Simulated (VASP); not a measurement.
# Si (Fd-3m) in VASP: further runs, part 2 of 2

VASP 6.6.1. Earlier steps stand in the parts before.

## (4) Rpa energy, PBE

Contents of POSCAR:

```
Si
1.0
    0.0000000000      2.7218511865      2.7218511865
    2.7218511865      0.0000000000      2.7218511865
    2.7218511865      2.7218511865      0.0000000000
Si
2
Direct
    0.5000000000      0.5000000000      0.5000000000
    0.7500000000      0.7500000000      0.7500000000
```

Contents of INCAR.step1:

```
SYSTEM = Si
  ISMEAR = 0
  SIGMA = 0.05
  EDIFF = 1E-8
  PREC = Accurate
  LASPH = .TRUE.
  LREAL = .FALSE.
  LCHARG = .FALSE.
  ENCUT = 250
  GGA = PE
  LWAVE = .TRUE.
  ALGO = Normal
```

Contents of INCAR.step2:

```
SYSTEM = Si
  ISMEAR = 0
  SIGMA = 0.05
  EDIFF = 1E-8
  PREC = Accurate
  LASPH = .TRUE.
  LREAL = .FALSE.
  LCHARG = .FALSE.
  ENCUT = 250
  GGA = PE
  ALGO = RPAR
  NOMEGA = 12
  LOPTICS = .TRUE.
  LWAVE = .FALSE.
  LFOCKSTD = .TRUE.
  MAXMEM = 3000
  NTAUPAR = 4
```

Contents of KPOINTS:

```
k-points
0
Gamma
  3 3 3
```

Potentials or basis: VASP PAW PBE potentials, release 64 (Si_GW).

Command:

```bash
> cat potpaw_PBE.64/Si_GW/POTCAR > POTCAR
> cp INCAR.step1 INCAR
> mpirun -np 4 vasp_std > vasp.out
> cp INCAR.step2 INCAR
> mpirun -np 4 vasp_std > vasp.out
```

OUTCAR:

```text
SYSTEM = Si
   ISMEAR = 0
   EDIFF = 1E-8
   PREC = Accurate
   LASPH = .TRUE.
   LREAL = .FALSE.
   ENCUT = 250
   GGA = PE

   NOMEGA = 12

 ion  position               nearest neighbor table
   1  0.500  0.500  0.500-   2 2.36   2 2.36   2 2.36   2 2.36
   2  0.750  0.750  0.750-   1 2.36   1 2.36   1 2.36   1 2.36

  LATTYP: Found a face centered cubic cell.
 ALAT       =     5.4437023730

  Lattice vectors:

 A1 = (   0.0000000000,   2.7218511865,   2.7218511865)
 A2 = (   2.7218511865,   0.0000000000,   2.7218511865)
 A3 = (   2.7218511865,   2.7218511865,   0.0000000000)

Analysis of symmetry for initial positions (statically):
=====================================================================
 Subroutine PRICEL returns:
 Original cell was already a primitive cell.

 Routine SETGRP: Setting up the symmetry group for a
 face centered cubic supercell.

 Subroutine GETGRP returns: Found 48 space group operations
 (whereof 24 operations were pure point group operations)
 out of a pool of 48 trial point group operations.

The static configuration has the point symmetry T_d .
 The point group associated with its full space group is O_h .

Analysis of symmetry for dynamics (positions and initial velocities):
=====================================================================
 Subroutine PRICEL returns:
 Original cell was already a primitive cell.

 Routine SETGRP: Setting up the symmetry group for a
 face centered cubic supercell.

 Subroutine GETGRP returns: Found 48 space group operations
 (whereof 24 operations were pure point group operations)
 out of a pool of 48 trial point group operations.

The dynamic configuration has the point symmetry T_d .
 The point group associated with its full space group is O_h .

 Subroutine INISYM returns: Found 48 space group operations
 (whereof 24 operations are pure point group operations),
 and found     1 'primitive' translations

----------------------------------------------------------------------------------------

                                     Primitive cell

  volume of cell :      40.3295

  direct lattice vectors                    reciprocal lattice vectors
     0.000000000  2.721851186  2.721851186    -0.183698507  0.183698507  0.183698507
     2.721851186  0.000000000  2.721851186     0.183698507 -0.183698507  0.183698507
     2.721851186  2.721851186  0.000000000     0.183698507  0.183698507 -0.183698507

  length of vectors
[... 219 lines left out ...]
      4.08278      4.08278      4.08278        -0.000000     -0.000000     -0.000000
 -----------------------------------------------------------------------------------
    total drift:                                0.000000      0.000000      0.000000

 Free energy of the ion-electron system (eV)
  ---------------------------------------------------
  ---------------------------------------------------
  free energy    TOTEN  =       -10.21539064 eV

--------------------------------------------------------------------------------------------------------

 electrical conductivity sigma (Mega S m-1) (frequency dependency in vasprun.xml)
  --------------------------------------------------------------------------------------
       0.000       0.000      -0.000
       0.000       0.000       0.000
      -0.000       0.000       0.000

  frequency dependent IMAGINARY DIELECTRIC FUNCTION (independent particle, no local field effects) density-density
     E(ev)      X         Y         Z        XY        YZ        ZX
  --------------------------------------------------------------------------------------------------------------
     0.00000     0.00000     0.00000     0.00000     0.00000     0.00000     0.00000
     3.04130    75.73114    75.73114    75.73114    -0.00000    -0.00000    -0.00000
     6.08260     1.72362     1.72362     1.72362     0.00000     0.00000     0.00000
     9.12390     1.73821     1.73821     1.73821     0.00000     0.00000     0.00000
    12.16520     1.16643     1.16643     1.16643     0.00000     0.00000     0.00000
    15.20650     0.08247     0.08247     0.08247    -0.00000    -0.00000     0.00000
[... 92 lines left out ...]
   298.04737     0.00000     0.00000     0.00000     0.00000     0.00000     0.00000
   301.08867     0.00000     0.00000     0.00000     0.00000     0.00000     0.00000

  frequency dependent      REAL DIELECTRIC FUNCTION (independent particle, no local field effects) density-density
     E(ev)        X           Y           Z          XY          YZ          ZX
  --------------------------------------------------------------------------------------------------------------
     0.00000    34.34457    34.34457    34.34457    -0.00000     0.00000    -0.00000
     3.04130   -18.04421   -18.04421   -18.04421     0.00000    -0.00000    -0.00000
     6.08260   -12.85612   -12.85612   -12.85612     0.00000    -0.00000     0.00000
     9.12390    -4.01304    -4.01304    -4.01304     0.00000    -0.00000     0.00000
    12.16520    -2.03732    -2.03732    -2.03732     0.00000    -0.00000     0.00000
    15.20650    -0.93026    -0.93026    -0.93026     0.00000    -0.00000     0.00000
[... 92 lines left out ...]
   298.04737     0.99519     0.99519     0.99519     0.00000    -0.00000     0.00000
   301.08867     0.99529     0.99529     0.99529     0.00000    -0.00000     0.00000

  frequency dependent IMAGINARY DIELECTRIC FUNCTION (independent particle, no local field effects) current-current
     E(ev)      X         Y         Z        XY        YZ        ZX
  --------------------------------------------------------------------------------------------------------------
     0.00000     0.00000     0.00000     0.00000     0.00000     0.00000     0.00000
     3.04130    80.13620    80.13620    80.13620     0.00000     0.00000     0.00000
     6.08260     1.65240     1.65240     1.65240    -0.00000    -0.00000     0.00000
     9.12390     1.68162     1.68162     1.68162     0.00000    -0.00000     0.00000
    12.16520     1.18681     1.18681     1.18681    -0.00000     0.00000    -0.00000
    15.20650     0.08166     0.08166     0.08166    -0.00000    -0.00000     0.00000
[... 92 lines left out ...]
   298.04737    -0.00000    -0.00000    -0.00000     0.00000     0.00000     0.00000
   301.08867    -0.00000    -0.00000    -0.00000     0.00000     0.00000     0.00000

  frequency dependent      REAL DIELECTRIC FUNCTION (independent particle, no local field effects) current-current
     E(ev)        X           Y           Z          XY          YZ          ZX
  --------------------------------------------------------------------------------------------------------------
     0.00000    34.84367    34.84367    34.84367     0.00000    -0.00000    -0.00000
     3.04130   -24.94953   -24.94953   -24.94953     0.00000    -0.00000    -0.00000
     6.08260   -12.93247   -12.93247   -12.93247    -0.00000     0.00000     0.00000
     9.12390    -4.08750    -4.08750    -4.08750    -0.00000    -0.00000     0.00000
    12.16520    -2.06195    -2.06195    -2.06195     0.00000     0.00000     0.00000
    15.20650    -0.93561    -0.93561    -0.93561     0.00000     0.00000     0.00000
[... 92 lines left out ...]
   298.04737     0.99517     0.99517     0.99517     0.00000     0.00000     0.00000
   301.08867     0.99527     0.99527     0.99527     0.00000     0.00000     0.00000

 E-fermi :   5.8576

IMPORTANT INFORMATION: All symmetrisations will be switched off!
NOSYMM: (Re-)initialisation of all symmetry stuff for point group C_1.

 orbital symmetry switched off

=======================================================================

 Basis sets for responsefunctions:
 =================================
 k-point     1 :   0.0000 0.0000 0.0000  plane waves:     181
 k-point     2 :   0.3333 0.0000 0.0000  plane waves:     198
 k-point     3 :   0.3333 0.3333 0.0000  plane waves:     202
 k-point     4 :  -0.3333 0.3333 0.0000  plane waves:     186
 k-point     5 :  -0.3333 0.0000 0.0000  plane waves:     198
 k-point     6 :   0.0000 0.3333 0.0000  plane waves:     198
 k-point     7 :   0.0000-0.3333 0.0000  plane waves:     198
 k-point     8 :   0.0000 0.0000 0.3333  plane waves:     198
 k-point     9 :   0.0000 0.0000-0.3333  plane waves:     198
 k-point    10 :   0.3333 0.3333 0.3333  plane waves:     198
 k-point    11 :  -0.3333-0.3333-0.3333  plane waves:     198
 k-point    12 :  -0.3333-0.3333 0.0000  plane waves:     202
 k-point    13 :   0.0000 0.3333 0.3333  plane waves:     202
 k-point    14 :   0.0000-0.3333-0.3333  plane waves:     202
 k-point    15 :   0.3333 0.0000 0.3333  plane waves:     202
 k-point    16 :  -0.3333 0.0000-0.3333  plane waves:     202
 k-point    17 :   0.3333-0.3333 0.0000  plane waves:     186
 k-point    18 :   0.0000-0.3333 0.3333  plane waves:     186
 k-point    19 :   0.0000 0.3333-0.3333  plane waves:     186
 k-point    20 :   0.3333 0.0000-0.3333  plane waves:     186
 k-point    21 :  -0.3333 0.0000 0.3333  plane waves:     186
 k-point    22 :   0.3333 0.3333 0.6667  plane waves:     186
 k-point    23 :  -0.3333-0.3333-0.6667  plane waves:     186
 k-point    24 :  -0.3333-0.6667-0.3333  plane waves:     186
 [... further k-points ...]

  converged value                          -12.6606029418      -27.2276555189

  HF-free energy      FHF    =       -18.43783936 eV

  HF+RPA corr. energy TOTEN  =       -30.60369959 eV

  HF+E_corr(extrapolated)    =       -31.09844231 eV
```

Run time: 18 s. Hardware: 4 MPI ranks of Intel Xeon 6975P-C (Granite Rapids), shared host; peak memory 0.9 GiB.

What came out:

| Quantity | Value |
| --- | --- |
| RPA correlation energy | -6.330 eV/atom |
| RPA total energy per cell | -31.098 eV |
| RPA correlation energy per cell | -12.661 eV |

Caveat: the k mesh is coarse (spacing up to 0.67 Å⁻¹), so the values aren't converged.
